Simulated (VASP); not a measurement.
# LiPb (P4/mmm) in VASP: a series of runs, part 2 of 2

VASP 6.6.1. Earlier steps stand in the parts before.

## 4. Single point, r2SCAN

Contents of POSCAR:

```
LiPb
1.0
    3.2270688720      0.0000000000      0.0000000000
    0.0000000000      3.2270688720      0.0000000000
    0.0000000000      0.0000000000      4.1951895335
Li Pb
1 1
Direct
    0.5000000000      0.5000000000      0.5000000000
    0.0000000000      0.0000000000      0.0000000000
```

Contents of INCAR.step1:

```
SYSTEM = LiPb
  PREC = Accurate
  ENCUT = 520
  ISMEAR = 0
  SIGMA = 0.15
  LREAL = .False.
  LASPH = .True.
  NELM = 80
  NBANDS = 16
  GGA = PE
  ALGO = Normal
  EDIFF = 1E-4
  LWAVE = .True.
  LCHARG = .False.
```

Contents of INCAR.step2:

```
SYSTEM = LiPb
  PREC = Accurate
  ENCUT = 520
  EDIFF = 1E-6
  ISMEAR = 0
  SIGMA = 0.15
  LREAL = .False.
  LASPH = .True.
  NELM = 80
  ALGO = Normal
  ISIF = 2
  LWAVE = .False.
  LCHARG = .False.
  METAGGA = R2SCAN
  LMIXTAU = .True.
  NBANDS = 16
  ISTART = 1
```

Contents of KPOINTS:

```
Automatic mesh
0
Gamma
  16 16 16
  0 0 0
```

Potentials or basis: VASP PAW PBE potentials, release 64 (Li_sv, Pb_d).

On the command line:

```console
$ cat potpaw_PBE.64/Li_sv/POTCAR potpaw_PBE.64/Pb_d/POTCAR > POTCAR
$ cp INCAR.step1 INCAR
$ mpirun -np 1 vasp_std > vasp.out
$ cp INCAR.step2 INCAR
$ mpirun -np 1 vasp_std > vasp.out
```

OUTCAR:

```text
SYSTEM = LiPb
   PREC = Accurate
   ENCUT = 520
   EDIFF = 1E-6
   ISMEAR = 0
   LREAL = .False.
   LASPH = .True.
   NELM = 80
   ISIF = 2
   METAGGA = R2SCAN
   ISTART = 1

 ion  position               nearest neighbor table
   1  0.500  0.500  0.500-   2 3.10   2 3.10   2 3.10   2 3.10   2 3.10   2 3.10   2 3.10   2 3.10

   2  0.000  0.000  0.000-   1 3.10   1 3.10   1 3.10   1 3.10   1 3.10   1 3.10   1 3.10   1 3.10

  LATTYP: Found a simple tetragonal cell.
 ALAT       =     3.2270688720
 C/A-ratio  =     1.3000000000

  Lattice vectors:

 A1 = (   3.2270688720,   0.0000000000,   0.0000000000)
 A2 = (   0.0000000000,   3.2270688720,   0.0000000000)
 A3 = (   0.0000000000,   0.0000000000,   4.1951895335)

Analysis of symmetry for initial positions (statically):
=====================================================================
 Subroutine PRICEL returns:
 Original cell was already a primitive cell.

 Routine SETGRP: Setting up the symmetry group for a
 simple tetragonal supercell.

 Subroutine GETGRP returns: Found 16 space group operations
 (whereof 16 operations were pure point group operations)
 out of a pool of 16 trial point group operations.

[... 162 lines left out ...]
 E-fermi :   5.6268     XC(G=0): -10.2166

 val. band max:        5.6227297909   @ k =   0.4375   0.2500   0.2500
 cond. band min:       5.6300548987   @ k =   0.2500   0.0000   0.3125
 fundamental gap:      0.0073251078
 Fermi energy:         5.6267863373

 k-point     1 :       0.0000    0.0000    0.0000
  band No.  band energies     occupation
      1     -42.8386      2.00000
      2     -12.1361      2.00000
      3     -11.8638      2.00000
      4     -11.5790      2.00000
      5     -11.5790      2.00000
      6     -11.5226      2.00000
[... 433 lines left out ...]
      3     -11.7956      2.00000
      4     -11.7357      2.00000
      5     -11.5905      2.00000
      6     -11.4978      2.00000
[... 8 lines left out ...]
     15      19.2570      0.00000
     16      20.2261      0.00000

 [... further k-points ...]

------------------------ aborting loop because EDIFF is reached ----------------------------------------

  FORCE on cell =-STRESS in cart. coord.  units (eV):
  Direction    XX          YY          ZZ          XY          YZ          ZX
  --------------------------------------------------------------------------------------
  -------------------------------------------------------------------------------------
  Total        0.4875123      0.4875123      0.2404902      0.0000000      0.0000000      0.0000000
  in kB       17.8783787     17.8783787      8.8194189      0.0000000      0.0000000      0.0000000
  external PRESSURE =      14.8587255 kB  Pullay stress =       0.0000000 kB

 VOLUME and BASIS-vectors are now :
 -----------------------------------------------------------------------------
  energy-cutoff  :      520.00
  volume of cell :       43.69
      direct lattice vectors                 reciprocal lattice vectors
     3.227068872  0.000000000  0.000000000     0.309878729  0.000000000  0.000000000
     0.000000000  3.227068872  0.000000000     0.000000000  0.309878729  0.000000000
     0.000000000  0.000000000  4.195189533     0.000000000  0.000000000  0.238368253

 POSITION                                       TOTAL-FORCE (eV/Angst)
 -----------------------------------------------------------------------------------
      1.61353      1.61353      2.09759         0.000000      0.000000      0.000000
      0.00000      0.00000      0.00000         0.000000      0.000000      0.000000
 -----------------------------------------------------------------------------------
    total drift:                                0.000000      0.000000      0.000000

  FREE ENERGIE OF THE ION-ELECTRON SYSTEM (eV)
  ---------------------------------------------------
  free  energy   TOTEN  =       -59.2751517258 eV

  energy  without entropy=      -59.2661370428  energy(sigma->0) =      -59.27064438
```

OUTCAR.step1:

```text
SYSTEM = LiPb
   PREC = Accurate
   ENCUT = 520
   ISMEAR = 0
   LREAL = .False.
   LASPH = .True.
[... 679 lines left out ...]
      1.61353      1.61353      2.09759         0.000000      0.000000      0.000000
      0.00000      0.00000      0.00000         0.000000      0.000000      0.000000
 -----------------------------------------------------------------------------------
    total drift:                                0.000000      0.000000      0.000000

  FREE ENERGIE OF THE ION-ELECTRON SYSTEM (eV)
  ---------------------------------------------------
  free  energy   TOTEN  =        -5.9435846171 eV

  energy  without entropy=       -5.9342446762  energy(sigma->0) =       -5.93891465
```

It took 6.6 min on 1 thread of AMD EPYC 9R45 (Zen 5), shared host; peak memory 0.34 GiB.

Results:

| Quantity | Value |
| --- | --- |
| Free energy | -59.2752 eV |
| Band gap on the k mesh | zero (an odd number of electrons rules out a gap without spin polarisation) |

Caveat: the cutoff is under 1.25 times the usual one of these potentials, so pressure, stress and relaxed cells hold a basis-set (Pulay) error; the PAW data sets were made with another functional, which shifts forces and pressure a little; spin-orbit coupling is left out, which moves the levels of the heavy elements.

## 5. Overview

```tsv
cell	gap on the mesh (eV)
a = 3.314, b = 3.314, c = 3.977 Å, 2 atoms	none
a = 3.826, b = 3.826, c = 2.984 Å, 2 atoms	none
a = 3.227, b = 3.227, c = 4.195 Å, 2 atoms	none
```

Alike in all rows: task single point; level r2SCAN; potentials or basis VASP PAW PBE potentials, release 64 (Li_sv, Pb_d); no spin polarisation; k mesh 16 × 16 × 16; cutoff (eV) 520; smearing gaussian 0.15 eV.

Caveats: the cutoff is under 1.25 times the usual one of these potentials, so pressure, stress and relaxed cells hold a basis-set (Pulay) error; the PAW data sets were made with another functional, which shifts forces and pressure a little; spin-orbit coupling is left out, which moves the levels of the heavy elements.

Absolute energies hang on the potentials; compare differences alone.

The gap in the log of VASP goes by the Fermi energy; the results here count the filled bands.